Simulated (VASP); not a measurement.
# MnSi: the relaxed cell at several levels

Aim: relax MnSi at several levels and hold each cell against experiment. The levels: LDA, PBEsol, PBE, r2SCAN, PBE + D3(BJ), r2SCAN + rVV10, vdW-DF-cx and PBE + TS. The start is a cell from a database of measured crystal structures.

Calculated with VASP 6.6.1; LDA, spin-polarised from a ferromagnetic start; plane waves and PAW (Mn_pv, Si), in the first sound run; inputs show where later runs differ.

Experimental background.

“How strongly correlated is MnSi?” (2006, arxiv:cond-mat/0601509) quotes from earlier work for MnSi, cubic B20 (bulk crystal): lattice constant a (cubic lattice constant) 4.558 Å [Quoted experimental value, measurement temperature not stated; also printed rounded as …].

The database entry behind the starting cell differs from later determinations by our own check (0.1 to 0.3 % short, probably kX units), so it need not match the best structure at ambient conditions.

## Step 1: Set-up

Before any relaxation, the start is as follows. It takes space group P2_13 (No. 198, cubic). Conventional cell: a = 4.548 Å, b = 4.548 Å, c = 4.548 Å, α = 90.00°, β = 90.00°, γ = 90.00°. Nearest to Mn lie 7 Si at 2.30 to 2.53 Å. Nearest to Si lie 7 Mn at 2.30 to 2.53 Å. Farther neighbours are not listed.

Structure file:

```xyz
8
Lattice="4.5480 0.0000 0.0000 0.0000 4.5480 0.0000 0.0000 0.0000 4.5480" Properties=species:S:1:pos:R:3 pbc="T T T"
Mn    0.6276    0.6276    0.6276
Mn    1.6464    3.9204    2.9016
Mn    2.9016    1.6464    3.9204
Mn    3.9204    2.9016    1.6464
Si    3.8476    3.8476    3.8476
Si    2.9744    0.7004    1.5736
Si    1.5736    2.9744    0.7004
Si    0.7004    1.5736    2.9744
```

## Step 2: Relaxation with LDA

The start need not lie at this functional's minimum. ISIF = 3 frees volume, shape and positions, and EDIFFG sets the threshold on forces and stress at which the search stops. LDA, the lowest rung, knows the local density alone.

INCAR

```
SYSTEM = MnSi
PREC = Accurate
ENCUT = 520
EDIFF = 1E-06
NELM = 100
ISMEAR = -1
SIGMA = 0.05
LREAL = .FALSE.
ALGO = Normal
GGA = CA
NBANDS = 56
ISPIN = 2
MAGMOM = 4 4 4 4 0 0 0 0
LASPH = .TRUE.
LMAXMIX = 4
LORBIT = 11
LWAVE = .FALSE.
LCHARG = .FALSE.
KPAR = 8
IBRION = 2
NSW = 60
ISIF = 3
EDIFFG = -0.01
```

POSCAR

```
MnSi
1.0
    4.5480000000      0.0000000000      0.0000000000
    0.0000000000      4.5480000000      0.0000000000
    0.0000000000      0.0000000000      4.5480000000
Mn Si
4 4
Direct
    0.1380000000      0.1380000000      0.1380000000
    0.3620000000      0.8620000000      0.6380000000
    0.6380000000      0.3620000000      0.8620000000
    0.8620000000      0.6380000000      0.3620000000
    0.8460000000      0.8460000000      0.8460000000
    0.6540000000      0.1540000000      0.3460000000
    0.3460000000      0.6540000000      0.1540000000
    0.1540000000      0.3460000000      0.6540000000
```

KPOINTS

```
Automatic mesh
0
Gamma
4 4 4
0 0 0
```

The projector-augmented-wave data sets are Mn_pv and Si (PBE family, release 64).

On the command line:

```console
mpirun -np 8 vasp_std
```

Numbers of over 12 decimals in the logs are rounded to 6 here.

Log:

```text
[banner, memory and clock lines left out]
running    8 mpi-ranks, on    1 nodes
 distrk:  each k-point on    1 cores,    8 groups
 distr:  one band on    1 cores,    1 groups

 POSCAR found type information on POSCAR MnSi
 POSCAR found :  2 types and       8 ions
|                                                                             |
|           W    W    AA    RRRRR   N    N  II  N    N   GGGG   !!!           |
|           W    W   A  A   R    R  NN   N  II  NN   N  G    G  !!!           |
|           W    W  A    A  R    R  N N  N  II  N N  N  G       !!!           |
|           W WW W  AAAAAA  RRRRR   N  N N  II  N  N N  G  GGG   !            |
|           WW  WW  A    A  R   R   N   NN  II  N   NN  G    G                |
|           W    W  A    A  R    R  N    N  II  N    N   GGGG   !!!           |
|                                                                             |
|     For optimal performance we recommend to set                             |
|       NCORE = 2 up to number-of-cores-per-socket                            |
|     NCORE specifies how many cores store one orbital (NPAR=cpu/NCORE).      |
|     This setting can greatly improve the performance of VASP for DFT.       |
|     The default, NCORE=1 might be grossly inefficient on modern             |
|     multi-core architectures or massively parallel machines. Do your        |
|     Unfortunately you need to use the default for GW and RPA                |
|     calculations (for HF NCORE is supported but not extensively tested      |
|     yet).                                                                   |
|                                                                             |

|                                                                             |
|               ----> ADVICE to this user running VASP <----                  |
|                                                                             |
|     You enforced a specific xc type in the INCAR file but a different       |
|     [... a line on the potential file left out ...]
|     I HOPE YOU KNOW WHAT YOU ARE DOING!                                     |
|                                                                             |

 LDA part: xc-table for (Slater(with rela. corr.)+CA(PZ))
 , standard interpolation
 POSCAR, INCAR and KPOINTS ok, starting setup
 FFT: planning ... GRIDC
 FFT: planning ... GRID_SOFT
 FFT: planning ... GRID
 WAVECAR not read
 entering main loop
       N       E                     dE             d eps       ncg     rms          rms(c)
DAV:   1     0.789345180536E+03    0.78935E+03   -0.34380E+04  2464   0.143E+03
DAV:   2    -0.141187177591E+02   -0.80346E+03   -0.75404E+03  2464   0.442E+02
DAV:   3    -0.719092028649E+02   -0.57790E+02   -0.55256E+02  2648   0.130E+02
DAV:   4    -0.732231220350E+02   -0.13139E+01   -0.13064E+01  2864   0.191E+01
DAV:   5    -0.732425673523E+02   -0.19445E-01   -0.19443E-01  2664   0.252E+00    0.426E+01
DAV:   6    -0.752958683511E+02   -0.20533E+01   -0.57514E+01  2664   0.673E+01    0.287E+01
DAV:   7    -0.686607632944E+02    0.66351E+01   -0.32382E+01  2680   0.458E+01    0.968E+00
DAV:   8    -0.682418092494E+02    0.41895E+00   -0.15700E+00  2880   0.830E+00    0.278E+00
DAV:   9    -0.681942699560E+02    0.47539E-01   -0.12165E-01  2848   0.205E+00    0.147E+00
DAV:  10    -0.681964414469E+02   -0.21715E-02   -0.13304E-02  2696   0.729E-01    0.560E-01
DAV:  11    -0.681963415635E+02    0.99883E-04   -0.17554E-03  2856   0.184E-01    0.196E-01
DAV:  12    -0.681963289580E+02    0.12606E-04   -0.20843E-04  2776   0.957E-02    0.802E-02
DAV:  13    -0.681963178067E+02    0.11151E-04   -0.36579E-05  2736   0.357E-02    0.212E-02
DAV:  14    -0.681963201051E+02   -0.22983E-05   -0.56637E-06  2656   0.146E-02    0.962E-03
DAV:  15    -0.681963200666E+02    0.38433E-07   -0.60739E-07  1528   0.553E-03
   1 F= -.68196320E+02 E0= -.68167260E+02  d E =-.681963E+02  mag=     3.5761
 curvature:   0.00 expect dE= 0.000E+00 dE for cont linesearch  0.000E+00
 trial: gam= 0.00000 g(F)=  0.237E-01 g(S)=  0.141E+01 ort = 0.000E+00 (trialstep = 0.100E+01)
 search vector abs. value=  0.143E+01
 bond charge predicted
       N       E                     dE             d eps       ncg     rms          rms(c)
DAV:   1    -0.105899332126E+03   -0.37703E+02   -0.37036E+02  2664   0.171E+02    0.699E+01
DAV:   2    -0.904737500400E+02    0.15426E+02   -0.19736E+02  2528   0.135E+02    0.433E+01
DAV:   3    -0.701476905285E+02    0.20326E+02   -0.13005E+02  2672   0.839E+01    0.151E+01
DAV:   4    -0.686400939403E+02    0.15076E+01   -0.56106E+00  2752   0.133E+01    0.964E+00
DAV:   5    -0.681987313389E+02    0.44136E+00   -0.37585E-01  2848   0.451E+00    0.611E+00
DAV:   6    -0.680116496325E+02    0.18708E+00   -0.24571E-01  2600   0.331E+00    0.196E+00
DAV:   7    -0.680074365292E+02    0.42131E-02   -0.20795E-02  2944   0.746E-01    0.111E+00
DAV:   8    -0.680051047168E+02    0.23318E-02   -0.30154E-03  2752   0.300E-01    0.274E-01
DAV:   9    -0.680050211758E+02    0.83541E-04   -0.10507E-03  2880   0.221E-01    0.112E-01
DAV:  10    -0.680050252108E+02   -0.40350E-05   -0.85937E-05  2680   0.595E-02    0.765E-02
DAV:  11    -0.680050301422E+02   -0.49314E-05   -0.26489E-05  2832   0.301E-02    0.344E-02
DAV:  12    -0.680050375218E+02   -0.73795E-05   -0.63068E-06  2312   0.153E-02    0.259E-02
DAV:  13    -0.680050451593E+02   -0.76375E-05   -0.25465E-06  1912   0.134E-02    0.214E-02
DAV:  14    -0.680050642587E+02   -0.19099E-04   -0.32454E-05  2856   0.501E-02    0.124E-02
DAV:  15    -0.680050703905E+02   -0.61318E-05   -0.21788E-05  2856   0.326E-02    0.626E-03
DAV:  16    -0.680050711903E+02   -0.79982E-06   -0.33142E-06  2032   0.910E-03
   2 F= -.68005071E+02 E0= -.67972482E+02  d E =0.191249E+00  mag=     0.0009
[...]
3 F= -.68551916E+02 E0= -.68515459E+02  d E =-.355596E+00  mag=     0.0013
[...]
4 F= -.68552705E+02 E0= -.68516391E+02  d E =-.356385E+00  mag=     0.0020
[...]
5 F= -.68552589E+02 E0= -.68516350E+02  d E =-.356269E+00  mag=     0.0027
[...]
6 F= -.68553832E+02 E0= -.68517784E+02  d E =-.124253E-02  mag=     0.0036
[...]
7 F= -.68553849E+02 E0= -.68517828E+02  d E =-.125970E-02  mag=     0.0044
[...]
8 F= -.68553714E+02 E0= -.68517543E+02  d E =0.135087E-03  mag=     0.0063
 trial-energy change:    0.000135  1 .order    0.000124   -0.000836    0.001084
 step:   0.3949(harm=  0.4029)  dis= 0.00024  next Energy=   -68.554027 (dE=-0.178E-03)
 bond charge predicted
       N       E                     dE             d eps       ncg     rms          rms(c)
DAV:   1    -0.685602541448E+02   -0.65403E-02   -0.62531E-02  2656   0.277E+00    0.799E-01
DAV:   2    -0.685613563805E+02   -0.11022E-02   -0.45906E-02  2688   0.205E+00    0.759E-01
DAV:   3    -0.685541526922E+02    0.72037E-02   -0.13714E-02  2672   0.117E+00    0.101E-01
DAV:   4    -0.685540272075E+02    0.12548E-03   -0.76445E-04  2624   0.130E-01    0.224E-02
DAV:   5    -0.685540239860E+02    0.32216E-05   -0.25441E-05  2816   0.376E-02    0.159E-02
DAV:   6    -0.685540234892E+02    0.49674E-06   -0.61669E-06  2584   0.145E-02
   9 F= -.68554023E+02 E0= -.68517939E+02  d E =-.174573E-03  mag=     0.0081
 curvature:  -0.20 expect dE=-0.524E-05 dE for cont linesearch -0.739E-06
 trial: gam= 0.00000 g(F)=  0.167E-04 g(S)=  0.901E-05 ort =-0.576E-04 (trialstep = 0.819E+00)
 search vector abs. value=  0.257E-04
 reached required accuracy - stopping structural energy minimisation
```

Run time: 52 s. Hardware: 8 MPI ranks of Intel Xeon 6975P-C (Granite Rapids), shared host; peak memory 2.4 GiB.

Lines that name or quote the potential files are left out of all logs, and their timing lines are given in words.

Parts of OUTCAR (step 2):

```text
ion  position               nearest neighbor table
   1  0.138  0.138  0.138-   5 2.30   6 2.40   7 2.40   8 2.40   7 2.53   8 2.53   6 2.53   3 2.79
                             4 2.79   2 2.79   2 2.79   4 2.79   3 2.79
   2  0.362  0.862  0.638-   6 2.30   5 2.40   7 2.40   8 2.40   7 2.53   8 2.53   5 2.53   1 2.79
                             1 2.79   3 2.79   3 2.79   4 2.79   4 2.79
   3  0.638  0.362  0.862-   7 2.30   6 2.40   5 2.40   8 2.40   8 2.53   6 2.53   5 2.53   1 2.79
                             4 2.79   2 2.79   2 2.79   4 2.79   1 2.79
   4  0.862  0.638  0.362-   8 2.30   6 2.40   7 2.40   5 2.40   6 2.53   5 2.53   7 2.53   1 2.79
                             3 2.79   2 2.79   1 2.79   2 2.79   3 2.79
   5  0.846  0.846  0.846-   1 2.30   2 2.40   3 2.40   4 2.40   3 2.53   4 2.53   2 2.53   6 2.81
                             7 2.81   8 2.81   6 2.81   8 2.81   7 2.81
   6  0.654  0.154  0.346-   2 2.30   1 2.40   3 2.40   4 2.40   3 2.53   4 2.53   1 2.53   8 2.81
                             5 2.81   5 2.81   7 2.81   7 2.81   8 2.81
   7  0.346  0.654  0.154-   3 2.30   2 2.40   1 2.40   4 2.40   4 2.53   2 2.53   1 2.53   8 2.81
                             5 2.81   8 2.81   6 2.81   6 2.81   5 2.81
   8  0.154  0.346  0.654-   4 2.30   2 2.40   3 2.40   1 2.40   2 2.53   1 2.53   3 2.53   7 2.81
                             5 2.81   7 2.81   5 2.81   6 2.81   6 2.81

  LATTYP: Found a simple cubic cell.
 ALAT       =     4.5480000000

 Subroutine GETGRP returns: Found 12 space group operations
 (whereof  3 operations were pure point group operations)

The static configuration has the point symmetry C_3 .
 The point group associated with its full space group is T   .

 Found     11 irreducible k-points:

   k-points           NKPTS =     11   k-points in BZ     NKDIM =     11   number of bands    NBANDS=     56

   dimension x,y,z NGX =    36 NGY =   36 NGZ =   36
   dimension x,y,z NGXF=    72 NGYF=   72 NGZF=   72

   ENCUT  =  520.0 eV  38.22 Ry    6.18 a.u.   8.46  8.46  8.46*2*pi/ulx,y,z

   NELECT =      68.0000    total number of electrons

 k-points in reciprocal lattice and weights: Automatic mesh
   0.00000000  0.00000000  0.00000000       0.016
   0.25000000  0.00000000  0.00000000       0.094
   0.50000000  0.00000000  0.00000000       0.047
   0.25000000  0.25000000  0.00000000       0.188
   0.50000000  0.25000000  0.00000000       0.094
  -0.25000000  0.50000000  0.00000000       0.094
   0.50000000  0.50000000  0.00000000       0.047
   0.25000000  0.25000000  0.25000000       0.125
   0.50000000  0.25000000  0.25000000       0.188
   0.50000000  0.50000000  0.25000000       0.094
   0.50000000  0.50000000  0.50000000       0.016

 average (electrostatic) potential at core
       1 -62.1443       2 -62.1443       3 -62.1443       4 -62.1443       5 -76.8817
       6 -76.8817       7 -76.8817       8 -76.8817

 E-fermi :  11.5911

 spin component 1
 k-point     1 :       0.0000    0.0000    0.0000
  band No.  band energies     occupation
    ...
     27       9.3238      1.00000
     28       9.3238      1.00000
     29       9.9182      1.00000
     30       9.9182      1.00000
     31       9.9182      1.00000
     32      11.8232      0.00953
     33      11.8232      0.00953
     34      11.8232      0.00953
     35      11.9941      0.00032
     36      11.9941      0.00032
    ...

 k-point     2 :       0.2500    0.0000    0.0000
  band No.  band energies     occupation
    ...
     28       9.4870      1.00000
     29       9.8259      1.00000
     30       9.9165      1.00000
     31      10.3240      1.00000
     32      11.2895      0.99760
     33      11.6051      0.43025
     34      11.8498      0.00562
     35      11.9937      0.00032
     36      12.1379      0.00002
     37      12.5237      0.00000
    ...

 k-point     3 :       0.5000    0.0000    0.0000
  band No.  band energies     occupation
    ...
     28       9.3994      1.00000
     29      10.0426      1.00000
     30      10.0426      1.00000
     31      10.7565      1.00000
     32      10.7565      1.00000
     33      11.6319      0.30634
     34      11.6319      0.30634
     35      12.1009      0.00004
     36      12.1009      0.00004
     37      12.3698      0.00000
    ...

 k-point     4 :       0.2500    0.2500    0.0000
  band No.  band energies     occupation
    ...
     30      10.2075      1.00000
     31      10.5081      1.00000
     32      11.2727      0.99828
     33      11.3737      0.98722
     34      11.5207      0.80333
     35      11.8659      0.00408
     36      12.0615      0.00008
     37      12.3460      0.00000
     38      12.7609      0.00000
     39      13.6721      0.00000
    ...

 k-point     5 :       0.5000    0.2500    0.0000
  band No.  band energies     occupation
    ...
     30      10.0854      1.00000
     31      10.8401      1.00000
     32      10.8401      1.00000
     33      11.3229      0.99534
     34      11.3229      0.99534
     35      11.8343      0.00766
     36      11.8343      0.00766
     37      12.4950      0.00000
     38      12.4950      0.00000
     39      14.1096      0.00000
    ...

 k-point     6 :      -0.2500    0.5000    0.0000
  band No.  band energies     occupation
    ...
     30      10.2122      1.00000
     31      10.8552      1.00000
     32      10.8552      1.00000
     33      11.3282      0.99482
     34      11.3282      0.99482
     35      11.8788      0.00316
     36      11.8788      0.00316
     37      12.5613      0.00000
     38      12.5613      0.00000
     39      13.8155      0.00000
    ...

  Total       -0.0223174     -0.0223174     -0.0223174     -0.0000000     -0.0000000     -0.0000000
  in kB       -0.4116704     -0.4116704     -0.4116704     -0.0000000     -0.0000000     -0.0000000
  external PRESSURE =      -0.4116704 kB  Pullay stress =       0.0000000 kB

  energy-cutoff  :      520.00
  volume of cell :       86.86
      direct lattice vectors                 reciprocal lattice vectors
     4.428614917 -0.000000000  0.000000000     0.225804234 -0.000000000  0.000000000
     0.000000000  4.428614917  0.000000000     0.000000000  0.225804234 -0.000000000
    -0.000000000  0.000000000  4.428614917    -0.000000000 -0.000000000  0.225804234

 POSITION                                       TOTAL-FORCE (eV/Angst)
 -----------------------------------------------------------------------------------
      0.61034      0.61034      0.61034         0.001051      0.001051      0.001051
      1.60396      3.81827      2.82465        -0.001051     -0.001051      0.001051
      2.82465      1.60396      3.81827         0.001051     -0.001051     -0.001051
      3.81827      2.82465      1.60396        -0.001051      0.001051     -0.001051
      3.74383      3.74383      3.74383         0.005273      0.005273      0.005273
      2.89909      0.68478      1.52953        -0.005273     -0.005273      0.005273
      1.52953      2.89909      0.68478         0.005273     -0.005273     -0.005273
      0.68478      1.52953      2.89909        -0.005273      0.005273     -0.005273
 -----------------------------------------------------------------------------------
    total drift:                               -0.000001     -0.000000      0.000000

  FREE ENERGIE OF THE ION-ELECTRON SYSTEM (eV)
  ---------------------------------------------------
  free  energy   TOTEN  =       -68.5540234892 eV

  energy  without entropy=      -68.4818537790  energy(sigma->0) =      -68.51793863

 reached required accuracy - stopping structural energy minimisation

 total charge
# of ion       s       p       d       tot
------------------------------------------
    1        0.356   6.429   5.401  12.186
    2        0.356   6.429   5.401  12.186
    3        0.356   6.429   5.401  12.186
    4        0.356   6.429   5.401  12.186
    5        0.745   0.941   0.000   1.686
    6        0.745   0.941   0.000   1.686
    7        0.745   0.941   0.000   1.686
    8        0.745   0.941   0.000   1.686
--------------------------------------------------
tot          4.405  29.479  21.603  55.487

 magnetization (x)
# of ion       s       p       d       tot
------------------------------------------
    1       -0.000   0.000   0.002   0.002
    2       -0.000   0.000   0.002   0.002
    3       -0.000   0.000   0.002   0.002
    4       -0.000   0.000   0.002   0.002
    5       -0.000  -0.000   0.000  -0.000
    6       -0.000  -0.000   0.000  -0.000
    7       -0.000  -0.000   0.000  -0.000
    8       -0.000  -0.000   0.000  -0.000
--------------------------------------------------
tot         -0.000  -0.000   0.008   0.008

[... 6 further parts left out ...]
```

The moments of the start collapse, so the state is non-magnetic; other starts or orders were not tried. The k-mesh is coarse for a metal. The PAW data sets were made with PBE, though LDA sets exist; this is a small mismatch. The run keeps the 12 symmetry operations of its start, so it cannot find a distortion of lower symmetry.

Step by step:

```csv
step,energy less that of the first step (eV),largest force (eV/Å),pressure (GPa),volume (Å³)
1,0.0000,0.3234,-15.03,94.07
2,0.1912,0.6885,26.17,79.84
3,-0.3556,0.0850,-0.94,87.22
4,-0.3564,0.1039,-0.14,86.95
5,-0.3563,0.1131,0.23,86.81
6,-0.3575,0.0260,0.34,86.74
7,-0.3575,0.0151,0.39,86.73
8,-0.3574,0.0166,-0.54,87.03
9,-0.3577,0.0091,-0.04,86.86
```

```csv
"conventional cell, symmetrised",before,after,change
a (Å),4.548,4.429,-2.6 %
b (Å),4.548,4.429,-2.6 %
c (Å),4.548,4.429,-2.6 %
volume (Å³/atom),11.76,10.86,-7.7 %
```

Final coordinates:

```xyz
8
Lattice="4.4286 0.0000 0.0000 0.0000 4.4286 0.0000 0.0000 0.0000 4.4286" Properties=species:S:1:pos:R:3 pbc="T T T"
Mn    0.6103    0.6103    0.6103
Mn    1.6040    3.8183    2.8247
Mn    2.8247    1.6040    3.8183
Mn    3.8183    2.8247    1.6040
Si    3.7438    3.7438    3.7438
Si    2.8991    0.6848    1.5295
Si    1.5295    2.8991    0.6848
Si    0.6848    1.5295    2.8991
```

This step gave:

| Item | Value |
| --- | --- |
| electrons | 68 |
| bands | 56 |
| irreducible k-points | 11 |
| symmetry operations | 12 |
| free energy (TOTEN) | -68.5540 eV |
| energy at zero smearing | -68.5179 eV |
| Fermi energy | 11.59 eV |
| pressure | -0.04117 GPa |
| moment of the cell, from the last line of the log | 0.0081 μB |
| metallic | yes |
| SCF cycles over all ionic steps | 81 |

Spin moment in the PAW sphere by atom:

```csv
atom,spin moment in the PAW sphere (μB)
Mn1,0.0020
Mn2,0.0020
Mn3,0.0020
Mn4,0.0020
Si5,0.0000
Si6,0.0000
Si7,0.0000
Si8,0.0000
```

It ends with a largest force of 0.009 eV/Å and a pressure of -0.04 GPa. The volume lies -7.7 % from that of the database's start, which holds the thermal and zero-point expansion of its experiment. LDA is known to overbind. The conventional cell has a = 4.429 Å. The moments are lost on the way, which shrinks a magnet's cell; a magnetic solution may have been missed.

(Part 1 of 4 ends here.)

[Lines on the potential files, build, host, timing and source positions are cut from VASP's logs without a mark.]

[Logs are printed without paths, hosts, clocks, repeated set-up lines and the standing remarks that a program may print on its own settings, such as how far it seeks lower states.]

[Hosts, paths, dates, database ids (printed as entryN), source tags and the programs' standing remarks are cut or masked in the printed files.]

[A measured line is paired with the nearest computed mode of its activity, which favours agreement.]

[In band tables of VASP the shares of atoms and orbitals are scaled to a sum of 1 inside the atoms' spheres.]
